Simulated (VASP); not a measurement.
# IrPt (R-3m) in VASP: further runs

Runs on IrPt. Level: PBEsol. Tasks: single point.

All numbers are computed with VASP 6.6.1; they aren't measurements. Logs are shortened: lines on timing, memory, paths and dates and some standing lists are left out, and cuts for length are marked.

**1. The cell of the first run**

It takes space group R-3m (No. 166, trigonal). The conventional cell has a = 2.785 Å, b = 2.785 Å, c = 11.474 Å, α = 90.00°, β = 90.00°, γ = 120.00°. Within 3.3 Å of Ir (site symmetry -3m) lie 6 Pt at 2.50 Å and 6 Ir at 2.78 Å. Pt (site symmetry -3m) has 6 Ir at 2.50 Å and 6 Pt at 2.78 Å within 3.3 Å.

**2. Single point, PBEsol (strain -0.1500 x Voigt [0, 0, 1, 0, 0, 0])**

File INCAR:

```
SYSTEM = IrPt
  PREC = Accurate
  ENCUT = 520
  EDIFF = 1E-6
  ISMEAR = 0
  SIGMA = 0.15
  LREAL = .FALSE.
  LASPH = .TRUE.
  NELM = 100
  ALGO = Normal
  ISIF = 2
  LWAVE = .FALSE.
  LCHARG = .FALSE.
  GGA = PS
  NBANDS = 16
```

File KPOINTS:

```
regular mesh
0
G
  12 12 12
  0 0 0
```

File POSCAR:

```
IrPt
1.0
    1.3924249017      0.8039168918      3.8247423843
   -1.3924249017      0.8039168918      3.8247423843
    0.0000000000     -1.6078337837      3.8247423843
Ir Pt
1 1
Direct
    0.0000000000      0.0000000000      0.0000000000
    0.5000000000      0.5000000000      0.5000000000
```

Potentials or basis: VASP PAW PBE potentials, release 64 (Ir, Pt).

Started as:

```
cat potpaw_PBE.64/Ir/POTCAR potpaw_PBE.64/Pt/POTCAR > POTCAR
mpirun -np 1 vasp_std > vasp.out
```

OUTCAR:

```text
SYSTEM = IrPt
   PREC = Accurate
   ENCUT = 520
   EDIFF = 1E-6
   ISMEAR = 0
   LREAL = .FALSE.
   LASPH = .TRUE.
   NELM = 100
   ISIF = 2
   GGA = PS

 ion  position               nearest neighbor table
   1  0.000  0.000  0.000-   2 2.50   2 2.50   2 2.50   2 2.50   2 2.50   2 2.50
   2  0.500  0.500  0.500-   1 2.50   1 2.50   1 2.50   1 2.50   1 2.50   1 2.50

  LATTYP: Found a trigonal (rhomboedric) cell.
 ALAT       =     4.1489497204
 COS(alpha) =     0.7747331869

  Lattice vectors:

 A1 = (   1.3924249017,   0.8039168918,   3.8247423843)
 A2 = (  -1.3924249017,   0.8039168918,   3.8247423843)
 A3 = (   0.0000000000,  -1.6078337837,   3.8247423843)

Analysis of symmetry for initial positions (statically):
=====================================================================
 Subroutine PRICEL returns:
 Original cell was already a primitive cell.

 Routine SETGRP: Setting up the symmetry group for a
 trigonal (rhombohedral) supercell.

 Subroutine GETGRP returns: Found 12 space group operations
 (whereof 12 operations were pure point group operations)
 out of a pool of 12 trial point group operations.

The static configuration has the point symmetry D_3d.

Analysis of symmetry for dynamics (positions and initial velocities):
=====================================================================
 Subroutine PRICEL returns:
 Original cell was already a primitive cell.

 Routine SETGRP: Setting up the symmetry group for a
 trigonal (rhombohedral) supercell.

 Subroutine GETGRP returns: Found 12 space group operations
 (whereof 12 operations were pure point group operations)
 out of a pool of 12 trial point group operations.

The dynamic configuration has the point symmetry D_3d.

 Subroutine INISYM returns: Found 12 space group operations
 (whereof 12 operations are pure point group operations),
 and found     1 'primitive' translations

----------------------------------------------------------------------------------------

                                     Primitive cell

  volume of cell :      25.6884

  direct lattice vectors                    reciprocal lattice vectors
     1.392424902  0.803916892  3.824742384     0.359085793  0.207318279  0.087151839
    -1.392424902  0.803916892  3.824742384    -0.359085793  0.207318279  0.087151839
     0.000000000 -1.607833784  3.824742384     0.000000000 -0.414636558  0.087151839

  length of vectors
     4.148949720  4.148949720  4.148949720     0.423696730  0.423696730  0.423696730

  position of ions in fractional coordinates (direct lattice)
     0.000000000  0.000000000  0.000000000
     0.500000000  0.500000000  0.500000000

  ion indices of the primitive-cell ions
   primitive index   ion index
                 1           1
                 2           2

----------------------------------------------------------------------------------------

 KPOINTS: regular mesh

Automatic generation of k-mesh.
 Grid dimensions read from file:
 generate k-points for:   12   12   12

 Generating k-lattice:

  Cartesian coordinates                     Fractional coordinates (reciprocal lattice)
     0.029923816  0.017276523  0.007262653     0.083333333 -0.000000000  0.000000000
    -0.029923816  0.017276523  0.007262653    -0.000000000  0.083333333  0.000000000
     0.000000000 -0.034553047  0.007262653    -0.000000000 -0.000000000  0.083333333

  Length of vectors
     0.035308061  0.035308061  0.035308061

  Shift w.r.t. Gamma in fractional coordinates (k-lattice)
     0.000000000  0.000000000  0.000000000

 Subroutine IBZKPT returns following result:
 ===========================================

 Found    189 irreducible k-points:

 Following reciprocal coordinates:
            Coordinates               Weight
  0.000000  0.000000  0.000000      1.000000
  0.083333 -0.000000 -0.000000      6.000000
  0.166667  0.000000 -0.000000      6.000000
  0.250000 -0.000000  0.000000      6.000000
  0.333333 -0.000000 -0.000000      6.000000
  0.416667 -0.000000 -0.000000      6.000000
[... 16 lines left out ...]
  0.500000  0.166667 -0.000000     12.000000
 -0.416667  0.166667  0.000000     12.000000
 [... further k-points ...]
   k-points           NKPTS =    189   k-points in BZ     NKDIM =    189   number of bands    NBANDS=     16
   number of dos      NEDOS =    301   number of ions     NIONS =      2
   total plane-waves  NPLWV =  32768
   dimension x,y,z NGX =    32 NGY =   32 NGZ =   32
   dimension x,y,z NGXF=    64 NGYF=   64 NGZF=   64
   ions per type =               1   1
   NGX,Y,Z   is equivalent  to a cutoff of  12.82, 12.82, 12.82 a.u.
   NGXF,Y,Z  is equivalent  to a cutoff of  25.64, 25.64, 25.64 a.u.
 SYSTEM =  IrPt
   PREC   = accura    normal or accurate (medium, high low for compatibility)
   ISTART =      0    job   : 0-new  1-cont  2-samecut
   ICHARG =      2    charge: 1-file 2-atom 10-const
   ISPIN  =      1    spin polarized calculation?
   LNONCOLLINEAR =      F non collinear calculations
   LSORBIT =      F    spin-orbit coupling
   LASPH  =      T    aspherical Exc in radial PAW
   ENCUT  =  520.0 eV  38.22 Ry    6.18 a.u.   7.71  7.71  7.71*2*pi/ulx,y,z
   NELM   =    100;   NELMIN=  2; NELMDL= -5     # of ELM steps
   EDIFF  = 0.1E-05   stopping-criterion for ELM
   LREAL  =      F    real-space projection
   EDIFFG = 0.1E-04   stopping-criterion for IOM
   NSW    =      0    number of steps for IOM
   IBRION =     -1    ionic relax: 0-MD 1-quasi-New 2-CG
   NFREE  =      0    steps in history (QN), initial steepest desc. (CG)
   ISIF   =      2    stress and relaxation
   ISYM   =      2    0-nonsym 1-usesym 2-fastsym
   POTIM  = 0.5000    time-step for ionic-motion
   TEBEG  =    0.0;   TEEND  =   0.0 temperature during run
   PSTRESS=    0.0 pullay stress
   NELECT =      19.0000    total number of electrons
   NUPDOWN=      -1.0000    fix difference up-down
   EMIN   =  10.00;   EMAX   =-10.00  energy-range for DOS
   EFERMI =   0.00;   METHOD = LEGACY
   ISMEAR =     0;   SIGMA  =   0.15  broadening in eV -4-tet -1-fermi 0-gaus
   EFERMI_NEDOS =   21; number of points for ismear=-14 and -15
   IALGO  =     38    algorithm
   IMIX   =      4    mixing-type and parameters
     AMIX     =   0.40;   BMIX     =  1.00
     AMIX_MAG =   1.60;   BMIX_MAG =  1.00
  volume/ion in A,a.u.               =      12.84        86.68
  Fermi-wavevector in a.u.,A,eV,Ry     =   1.480519  2.797775 29.823096  2.191936
  Thomas-Fermi vector in A             =   2.594543
   LORBIT       =      0    0 simple, 1 ext, 2 COOP (PROOUT), +10 PAW based schemes
   GGA     = PS    functional components
   LHFCALC =     F    Hartree Fock is set to
   AEXX    =    0.0000 exact exchange contribution
   IVDW    =     0    specifies the selected vdW correction
   LEPSILON=     F    determine dielectric tensor
   LRPA    =     F    only Hartree local field effects (RPA)
 non-spin polarized calculation
 Gauss-broadening in eV      SIGMA  =   0.15
  energy-cutoff  :      520.00
  volume of cell :       25.69
 maximum number of plane-waves:       704
   NGX = 15   NGY = 15   NGZ = 15

 number of electron      19.0000001 magnetization

 Free energy of the ion-electron system (eV)
  ---------------------------------------------------
  ext. energy  EPLUGINS =         0.00000000
  ---------------------------------------------------
  free energy    TOTEN  =       -15.23263917 eV

  energy without entropy =      -15.20924084  energy(sigma->0) =      -15.22094000

 E-fermi :  13.1416     XC(G=0): -14.6056

 val. band max:       13.1378679929   @ k =  -0.4167   0.5000   0.0833
 cond. band min:      13.1418156764   @ k =  -0.3333   0.5000   0.0833
 fundamental gap:      0.0039476835
 Fermi energy:        13.1416175630

 k-point     1 :       0.0000    0.0000    0.0000
  band No.  band energies     occupation
      1       1.0157      2.00000
      2       4.1424      2.00000
      3       7.0704      2.00000
      4       7.0704      2.00000
      5       7.7270      2.00000
      6       7.7270      2.00000
[... 8 lines left out ...]
     15      27.2066      0.00000
     16      31.3984      0.00000

 k-point     2 :       0.0833   -0.0000   -0.0000
  band No.  band energies     occupation
      1       1.2896      2.00000
      2       4.3561      2.00000
      3       7.0103      2.00000
      4       7.1857      2.00000
      5       7.5428      2.00000
      6       7.9090      2.00000
[... 8 lines left out ...]
     15      27.6355      0.00000
     16      30.8880      0.00000

 k-point     3 :       0.1667    0.0000   -0.0000
  band No.  band energies     occupation
      1       2.0740      2.00000
      2       4.9502      2.00000
      3       6.8622      2.00000
      4       7.1190      2.00000
      5       7.5099      2.00000
      6       8.4300      2.00000
[... 8 lines left out ...]
     15      28.7633      0.00000
     16      29.5893      0.00000

 k-point     4 :       0.2500   -0.0000    0.0000
  band No.  band energies     occupation
      1       3.2408      2.00000
      2       5.7229      2.00000
      3       6.7211      2.00000
      4       6.7483      2.00000
      5       7.9876      2.00000
      6       9.1991      2.00000
[... 8 lines left out ...]
     15      28.6875      0.00000
     16      30.2434      0.00000
[... 324 lines left out ...]
 k-point    22 :       0.4167    0.1667   -0.0000
  band No.  band energies     occupation
      1       4.9764      2.00000
      2       6.2574      2.00000
      3       6.7312      2.00000
      4       6.8567      2.00000
      5       7.4777      2.00000
      6       7.8876      2.00000
[... 8 lines left out ...]
     15      27.5005      0.00000
     16      28.7198      0.00000

 k-point    23 :       0.5000    0.1667   -0.0000
  band No.  band energies     occupation
      1       5.8252      2.00000
      2       6.4950      2.00000
      3       6.6006      2.00000
      4       6.7660      2.00000
      5       7.3058      2.00000
      6       7.9876      2.00000
[... 8 lines left out ...]
     15      27.2569      0.00000
     16      27.7532      0.00000

 k-point    24 :      -0.4167    0.1667    0.0000
  band No.  band energies     occupation
      1       5.9810      2.00000
      2       6.1089      2.00000
      3       6.7071      2.00000
      4       6.9230      2.00000
      5       7.7132      2.00000
      6       8.0644      2.00000
[... 8 lines left out ...]
     15      25.6562      0.00000
     16      27.5750      0.00000

 [... further k-points ...]

------------------------ aborting loop because EDIFF is reached ----------------------------------------

  FORCE on cell =-STRESS in cart. coord.  units (eV):
  Direction    XX          YY          ZZ          XY          YZ          ZX
  --------------------------------------------------------------------------------------
  -------------------------------------------------------------------------------------
  Total        6.8091618      6.8091618     21.6761361      0.0000000     -0.0000000      0.0000000
  in kB      424.6859189    424.6859189   1351.9358287      0.0000000     -0.0000000      0.0000000
  external PRESSURE =     733.7692222 kB  Pullay stress =       0.0000000 kB

 VOLUME and BASIS-vectors are now :
 -----------------------------------------------------------------------------
  energy-cutoff  :      520.00
  volume of cell :       25.69
      direct lattice vectors                 reciprocal lattice vectors
     1.392424902  0.803916892  3.824742384     0.359085793  0.207318279  0.087151839
    -1.392424902  0.803916892  3.824742384    -0.359085793  0.207318279  0.087151839
     0.000000000 -1.607833784  3.824742384     0.000000000 -0.414636558  0.087151839

 POSITION                                       TOTAL-FORCE (eV/Angst)
 -----------------------------------------------------------------------------------
      0.00000      0.00000      0.00000         0.000000      0.000000      0.000000
      0.00000     -0.00000      5.73711         0.000000     -0.000000     -0.000000
 -----------------------------------------------------------------------------------
    total drift:                               -0.000000     -0.000000     -0.000000

  FREE ENERGIE OF THE ION-ELECTRON SYSTEM (eV)
  ---------------------------------------------------
  free  energy   TOTEN  =       -15.2326391683 eV

  energy  without entropy=      -15.2092408390  energy(sigma->0) =      -15.22094000
```

It took 48 s on 1 thread of Intel Xeon Platinum 8559C (Emerald Rapids), shared host; peak memory 0.24 GiB.

What came out:

```
Free energy            : -15.2326 eV
Pressure               : 73.4 GPa
Band gap on the k mesh : zero (an odd number of electrons rules out a gap without spin polarisation)
```

Stress tensor (GPa, compression positive):
```
 42.47   0.00   0.00
  0.00  42.47   0.00
  0.00   0.00 135.19
```

Caveat: the cell differs from its parent crystal (strain -0.1500 x Voigt [0, 0, 1, 0, 0, 0]); the stress differs along the axes, from 42 to 135 GPa; the PAW data sets were made with another functional, which shifts forces and pressure a little; spin-orbit coupling is left out, which moves the levels of the heavy elements.

[end of part 1 of 2]
